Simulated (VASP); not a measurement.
## LiO: molecular dynamics

What do the atoms of LiO do when heated? The start is a cell from a database of measured crystal structures.

Main program and level: VASP 6.6.1; PBEsol; plane waves and PAW (O, Li).

## Step 1: The starting structure

It takes space group P6_3/mmc (No. 194, hexagonal). Conventional cell: a = 3.164 Å, b = 3.164 Å, c = 7.724 Å, α = 90.00°, β = 90.00°, γ = 120.00°. Nearest to O lie 1 O at 1.61 Å and 6 Li at 2.00 to 2.15 Å. Nearest to Li lie 6 O at 2.15 Å. Li has 6 O at 2.00 Å nearest. Farther neighbours and most contacts between anions are not listed.

## Step 2: Relax the host

The later steps need the crystal at this functional's own lattice; a raised cutoff keeps the stress reliable while the cell changes.

INCAR reads:

```
SYSTEM = LiO
PREC = Accurate
ENCUT = 520
EDIFF = 1E-06
NELM = 120
ISMEAR = 0
SIGMA = 0.1
LREAL = .FALSE.
ALGO = Normal
GGA = PS
NBANDS = 22
LORBIT = 11
LWAVE = .FALSE.
LCHARG = .FALSE.
KPAR = 4
IBRION = 2
NSW = 40
ISIF = 3
EDIFFG = -0.02
POTIM = 0.4
```

POSCAR reads:

```
LiO
1.0
    3.1640000000      0.0000000000      0.0000000000
   -1.5820000000      2.7401043776      0.0000000000
    0.0000000000      0.0000000000      7.7240000000
O Li
4 4
Direct
    0.6666666667      0.3333333333      0.1461000000
    0.3333333333      0.6666666667      0.6461000000
    0.6666666667      0.3333333333      0.3539000000
    0.3333333333      0.6666666667      0.8539000000
    0.0000000000      0.0000000000      0.5000000000
    0.0000000000      0.0000000000      0.0000000000
    0.6666666667      0.3333333333      0.7500000000
    0.3333333333      0.6666666667      0.2500000000
```

KPOINTS reads:

```
Automatic mesh
0
Gamma
7 7 3
0 0 0
```

PAW data sets: O and Li (PBE family, release 64).

The run is started by

```
mpirun -np 4 vasp_std
```

What it wrote:

```text
[banner, memory and clock lines left out]
running    4 mpi-ranks, on    1 nodes
 distrk:  each k-point on    1 cores,    4 groups
 distr:  one band on    1 cores,    1 groups

 POSCAR found type information on POSCAR O Li
 POSCAR found :  2 types and       8 ions
|                                                                             |
|               ----> ADVICE to this user running VASP <----                  |
|                                                                             |
|     You enforced a specific xc type in the INCAR file but a different       |
|     [... a line on the potential file left out ...]
|     I HOPE YOU KNOW WHAT YOU ARE DOING!                                     |
|                                                                             |

 LDA part: xc-table for (Slater+PW92), standard interpolation
 POSCAR, INCAR and KPOINTS ok, starting setup
 FFT: planning ... GRIDC
 FFT: planning ... GRID_SOFT
 FFT: planning ... GRID
 WAVECAR not read
 entering main loop
       N       E                     dE             d eps       ncg     rms          rms(c)
DAV:   1     0.122398514870E+03    0.12240E+03   -0.14637E+04   728   0.117E+03
DAV:   2    -0.338418035615E+02   -0.15624E+03   -0.15099E+03   960   0.243E+02
DAV:   3    -0.419903575681E+02   -0.81486E+01   -0.81079E+01   878   0.570E+01
DAV:   4    -0.420435900305E+02   -0.53232E-01   -0.53223E-01   810   0.518E+00
DAV:   5    -0.420439067969E+02   -0.31677E-03   -0.31675E-03   878   0.383E-01    0.104E+01
DAV:   6    -0.403527123911E+02    0.16912E+01   -0.32127E+00   794   0.113E+01    0.490E+00
DAV:   7    -0.401401622676E+02    0.21255E+00   -0.21656E-01   746   0.340E+00    0.216E+00
DAV:   8    -0.401154320624E+02    0.24730E-01   -0.79022E-02   776   0.228E+00    0.216E-01
DAV:   9    -0.401163676903E+02   -0.93563E-03   -0.75897E-03   824   0.598E-01    0.106E-01
DAV:  10    -0.401165569483E+02   -0.18926E-03   -0.84213E-04   746   0.221E-01    0.406E-02
DAV:  11    -0.401165691185E+02   -0.12170E-04   -0.14811E-04   770   0.795E-02    0.751E-03
DAV:  12    -0.401165712351E+02   -0.21165E-05   -0.84528E-06   836   0.184E-02    0.368E-03
DAV:  13    -0.401165717366E+02   -0.50156E-06   -0.80220E-07   484   0.652E-03
   1 F= -.40116572E+02 E0= -.40116572E+02  d E =-.401166E+02
 curvature:   0.00 expect dE= 0.000E+00 dE for cont linesearch  0.000E+00
 trial: gam= 0.00000 g(F)=  0.201E+00 g(S)=  0.119E+00 ort = 0.000E+00 (trialstep = 0.100E+01)
 search vector abs. value=  0.320E+00
 bond charge predicted
       N       E                     dE             d eps       ncg     rms          rms(c)
DAV:   1    -0.401708805992E+02   -0.54309E-01   -0.45157E+01   704   0.483E+01    0.256E+00
DAV:   2    -0.401838648755E+02   -0.12984E-01   -0.10717E+00   770   0.727E+00    0.115E+00
DAV:   3    -0.401765780715E+02    0.72868E-02   -0.11499E-02   804   0.878E-01    0.570E-01
DAV:   4    -0.401748305425E+02    0.17475E-02   -0.45554E-03   764   0.544E-01    0.851E-02
DAV:   5    -0.401747981820E+02    0.32361E-04   -0.56639E-04   812   0.163E-01    0.249E-02
DAV:   6    -0.401747958319E+02    0.23501E-05   -0.13872E-05   794   0.271E-02    0.127E-02
DAV:   7    -0.401747965429E+02   -0.71100E-06   -0.56080E-06   764   0.147E-02
   2 F= -.40174797E+02 E0= -.40174797E+02  d E =-.582248E-01
[...]
3 F= -.40222467E+02 E0= -.40222467E+02  d E =-.105895E+00
[...]
4 F= -.40222468E+02 E0= -.40222468E+02  d E =-.105896E+00
[...]
5 F= -.40227106E+02 E0= -.40227106E+02  d E =-.463769E-02
 trial-energy change:   -0.004638  1 .order   -0.004616   -0.005854   -0.003378
 step:   2.0571(harm=  2.1906)  dis= 0.00438  next Energy=   -40.229206 (dE=-0.674E-02)
 bond charge predicted
       N       E                     dE             d eps       ncg     rms          rms(c)
DAV:   1    -0.402555653889E+02   -0.28459E-01   -0.55471E-01   740   0.576E+00    0.114E+00
DAV:   2    -0.402298827042E+02    0.25683E-01   -0.74552E-02   740   0.186E+00    0.210E-01
DAV:   3    -0.402294946683E+02    0.38804E-03   -0.33118E-03   724   0.386E-01    0.686E-02
DAV:   4    -0.402293966977E+02    0.97971E-04   -0.15562E-04   842   0.947E-02    0.260E-02
DAV:   5    -0.402293928650E+02    0.38327E-05   -0.26675E-05   824   0.336E-02    0.394E-03
DAV:   6    -0.402293925866E+02    0.27838E-06   -0.41831E-07   424   0.541E-03
   6 F= -.40229393E+02 E0= -.40229393E+02  d E =-.692447E-02
 curvature:  -1.12 expect dE=-0.866E-04 dE for cont linesearch -0.187E-04
 trial: gam=-0.04234 g(F)=  0.373E-04 g(S)=  0.401E-04 ort = 0.330E-03 (trialstep = 0.115E+01)
 search vector abs. value=  0.612E-04
 reached required accuracy - stopping structural energy minimisation
```

Wall time 13 s (4 MPI ranks of AMD EPYC 9R45, shared host); peak memory 0.68 GiB.

The logs omit lines about the potential files and the build; timing stands in the text.

Parts of OUTCAR (step 2):

```text
ion  position               nearest neighbor table
   1  0.667  0.333  0.146-   3 1.61   8 2.00   8 2.00   8 2.00   6 2.15   6 2.15   6 2.15
   2  0.333  0.667  0.646-   4 1.61   7 2.00   7 2.00   7 2.00   5 2.15   5 2.15   5 2.15
   3  0.667  0.333  0.354-   1 1.61   8 2.00   8 2.00   8 2.00   5 2.15   5 2.15   5 2.15
   4  0.333  0.667  0.854-   2 1.61   7 2.00   7 2.00   7 2.00   6 2.15   6 2.15   6 2.15
   5  0.000  0.000  0.500-   2 2.15   3 2.15   3 2.15   2 2.15   3 2.15   2 2.15   7 2.66   8 2.66
                             7 2.66   8 2.66   8 2.66   7 2.66
   6  0.000  0.000  0.000-   1 2.15   4 2.15   1 2.15   4 2.15   1 2.15   4 2.15   7 2.66   8 2.66
                             7 2.66   8 2.66   8 2.66   7 2.66
   7  0.667  0.333  0.750-   2 2.00   4 2.00   2 2.00   4 2.00   2 2.00   4 2.00   5 2.66   6 2.66
                             5 2.66   6 2.66   5 2.66   6 2.66
   8  0.333  0.667  0.250-   1 2.00   3 2.00   1 2.00   3 2.00   1 2.00   3 2.00   5 2.66   6 2.66
                             5 2.66   6 2.66   5 2.66   6 2.66

  LATTYP: Found a hexagonal cell.
 ALAT       =     3.1640000000
 C/A-ratio  =     2.4412136536

 Subroutine GETGRP returns: Found 24 space group operations
 (whereof 12 operations were pure point group operations)

The static configuration has the point symmetry D_3d.
 The point group associated with its full space group is D_6h.

 Found     16 irreducible k-points:

   k-points           NKPTS =     16   k-points in BZ     NKDIM =     16   number of bands    NBANDS=     22

   dimension x,y,z NGX =    24 NGY =   24 NGZ =   60
   dimension x,y,z NGXF=    48 NGYF=   48 NGZF=  120

   ENCUT  =  520.0 eV  38.22 Ry    6.18 a.u.   5.88  5.88 14.36*2*pi/ulx,y,z

   NELECT =      28.0000    total number of electrons

 k-points in reciprocal lattice and weights: Automatic mesh
   0.00000000  0.00000000  0.00000000       0.007
   0.14285714  0.00000000  0.00000000       0.041
   0.28571429  0.00000000  0.00000000       0.041
   0.42857143  0.00000000  0.00000000       0.041
   0.14285714  0.14285714  0.00000000       0.041
   0.28571429  0.14285714  0.00000000       0.082
   0.42857143  0.14285714  0.00000000       0.041
   0.28571429  0.28571429  0.00000000       0.041
   0.00000000  0.00000000  0.33333333       0.014
[...]
0.42857143  0.14285714  0.33333333       0.082
   0.28571429  0.28571429  0.33333333       0.082

 average (electrostatic) potential at core
       1 -72.8394       2 -72.8394       3 -72.8394       4 -72.8394       5 -25.6294
       6 -25.6294       7 -25.2998       8 -25.2998

 E-fermi :   2.7526

 k-point     1 :       0.0000    0.0000    0.0000
  band No.  band energies     occupation
    ...
     10      -1.0625      2.00000
     11       2.0489      2.00000
     12       2.0489      2.00000
     13       2.3204      2.00000
     14       2.3204      2.00000
     15       4.3986      0.00000
     16       6.6630      0.00000
     17       8.3037      0.00000
     18       8.8656      0.00000
     19      11.1320      0.00000
    ...

 k-point     2 :       0.1429    0.0000    0.0000
  band No.  band energies     occupation
    ...
     10      -1.1442      2.00000
     11       1.5225      2.00000
     12       1.8718      2.00000
     13       1.9125      2.00000
     14       2.3276      2.00000
     15       4.5683      0.00000
     16       6.6425      0.00000
     17       8.7770      0.00000
     18       9.2739      0.00000
     19      11.4852      0.00000
    ...

 k-point     3 :       0.2857    0.0000    0.0000
  band No.  band energies     occupation
    ...
     10      -1.3568      2.00000
     11       0.6215      2.00000
     12       1.0164      2.00000
     13       1.5635      2.00000
     14       2.2679      2.00000
     15       4.9059      0.00000
     16       6.5117      0.00000
     17       9.6425      0.00000
     18      10.1767      0.00000
     19      12.1603      0.00000
    ...

  Total       -0.0037512     -0.0037512     -0.0910365      0.0000000      0.0000000      0.0000000
  in kB       -0.0933639     -0.0933639     -2.2658324      0.0000000      0.0000000      0.0000000
  external PRESSURE =      -0.8175201 kB  Pullay stress =       0.0000000 kB

  energy-cutoff  :      520.00
  volume of cell :       64.37
      direct lattice vectors                 reciprocal lattice vectors
     3.130963314 -0.000000000  0.000000000     0.319390520  0.184400202  0.000000000
    -1.565481657  2.711493769  0.000000000     0.000000000  0.368800405 -0.000000000
    -0.000000000  0.000000000  7.582485002    -0.000000000 -0.000000000  0.131882885

 POSITION                                       TOTAL-FORCE (eV/Angst)
 -----------------------------------------------------------------------------------
      1.56548      0.90383      1.13046         0.000000     -0.000000     -0.015551
     -0.00000      1.80766      4.92170         0.000000     -0.000000     -0.015551
      1.56548      0.90383      2.66079        -0.000000      0.000000      0.015551
     -0.00000      1.80766      6.45203        -0.000000      0.000000      0.015551
     -0.00000      0.00000      3.79124        -0.000000     -0.000000      0.000000
      0.00000      0.00000      0.00000        -0.000000     -0.000000      0.000000
      1.56548      0.90383      5.68686         0.000000     -0.000000     -0.000000
     -0.00000      1.80766      1.89562        -0.000000      0.000000      0.000000
 -----------------------------------------------------------------------------------
    total drift:                               -0.000000      0.000000      0.000000

  FREE ENERGIE OF THE ION-ELECTRON SYSTEM (eV)
  ---------------------------------------------------
  free  energy   TOTEN  =       -40.2293925866 eV

  energy  without entropy=      -40.2293925866  energy(sigma->0) =      -40.22939259

 reached required accuracy - stopping structural energy minimisation

 total charge
# of ion       s       p       d       tot
------------------------------------------
    1        1.567   3.361   0.000   4.929
    2        1.567   3.361   0.000   4.929
    3        1.567   3.361   0.000   4.929
    4        1.567   3.361   0.000   4.929
    5        0.091   0.188   0.000   0.279
    6        0.091   0.188   0.000   0.279
    7        0.117   0.288   0.000   0.405
    8        0.117   0.288   0.000   0.405
--------------------------------------------------
tot          6.684  14.397   0.000  21.081

[... 3 further parts left out ...]
```

CONTCAR:

```
LiO
   1.00000000000000
     3.1309633144857072   -0.0000000000000000    0.0000000000000000
    -1.5654816572428536    2.7114937686869727    0.0000000000000000
    -0.0000000000000000    0.0000000000000000    7.5824850024508308
  O               Li
     4     4
Direct
     0.6666666667000030    0.3333333332999970    0.1490877942499785
     0.3333333332999970    0.6666666667000030    0.6490877942499785
     0.6666666667000030    0.3333333332999970    0.3509122057500215
     0.3333333332999970    0.6666666667000030    0.8509122057500215
     0.0000000000000000    0.0000000000000000    0.5000000000000000
     0.0000000000000000    0.0000000000000000    0.0000000000000000
     0.6666666667000030    0.3333333332999970    0.7500000000000000
     0.3333333332999970    0.6666666667000030    0.2500000000000000
```

The gap is read on the k-mesh alone, so it is an upper bound where the band edges lie off the mesh. The PAW data sets were made with PBE, which is usual practice but a small mismatch for other functionals. The run keeps the 24 symmetry operations of its start, so it cannot find a distortion of lower symmetry.

Relaxation path:

```
step  energy less that of the first step (eV)  largest force (eV/Å)  pressure (GPa)  volume (Å³)
   1                                   0.0000                1.1422           -5.40        66.96
   2                                  -0.0582                1.1177            1.66        64.79
   3                                  -0.1059                0.0614           -1.46        65.61
   4                                  -0.1059                0.0920           -1.35        65.59
   5                                  -0.1105                0.0575           -0.79        65.04
   6                                  -0.1128                0.0156           -0.08        64.37
```

```
conventional cell, symmetrised  before  after  change
                         a (Å)   3.164  3.131  -1.0 %
                         b (Å)   3.164  3.131  -1.0 %
                         c (Å)   7.724  7.582  -1.8 %
              volume (Å³/atom)    8.37   8.05  -3.9 %
```

The atoms that moved most (Å, as changes of fractional coordinates times the final cell):

```
atom     dx     dy      dz  length
  O2  0.000  0.000   0.023   0.023
  O4  0.000  0.000  -0.023   0.023
  O1  0.000  0.000   0.023   0.023
  O3  0.000  0.000  -0.023   0.023
```

Final coordinates:

```cif
data_structure
_symmetry_space_group_name_H-M 'P 1'
_symmetry_Int_Tables_number 1
_cell_length_a 3.1310
_cell_length_b 3.1310
_cell_length_c 7.5825
_cell_angle_alpha 90.000
_cell_angle_beta 90.000
_cell_angle_gamma 120.000
_cell_volume 64.37
loop_
_atom_site_label
_atom_site_type_symbol
_atom_site_fract_x
_atom_site_fract_y
_atom_site_fract_z
_atom_site_occupancy
O1 O 0.66667 0.33333 0.14909 1
O2 O 0.33333 0.66667 0.64909 1
O3 O 0.66667 0.33333 0.35091 1
O4 O 0.33333 0.66667 0.85091 1
Li5 Li 0.00000 0.00000 0.50000 1
Li6 Li 0.00000 0.00000 0.00000 1
Li7 Li 0.66667 0.33333 0.75000 1
Li8 Li 0.33333 0.66667 0.25000 1
```

This step gave:

- electronic cycles: 42
- electrons: 28
- free energy (TOTEN): -40.23 eV
- Fermi energy: 2.753 eV
- metallic: no
- gap on the k-mesh: 2.071 eV
- least direct gap on the k-mesh: 2.078 eV

The run ended after 6 ionic steps, 0.113 eV below its first step, once forces and stress met EDIFFG = -0.02.

(Part 1 of 3 ends here.)

[Lines on the potential files, build, host, timing and source positions are cut from VASP's logs without a mark.]

[Logs are printed without paths, hosts, clocks, repeated set-up lines and the standing remarks that a program may print on its own settings, such as how far it seeks lower states.]

[Hosts, paths, dates, database ids (printed as entryN), source tags and the programs' standing remarks are cut or masked in the printed files.]

[Runs that stopped without an error message from VASP are left out.]
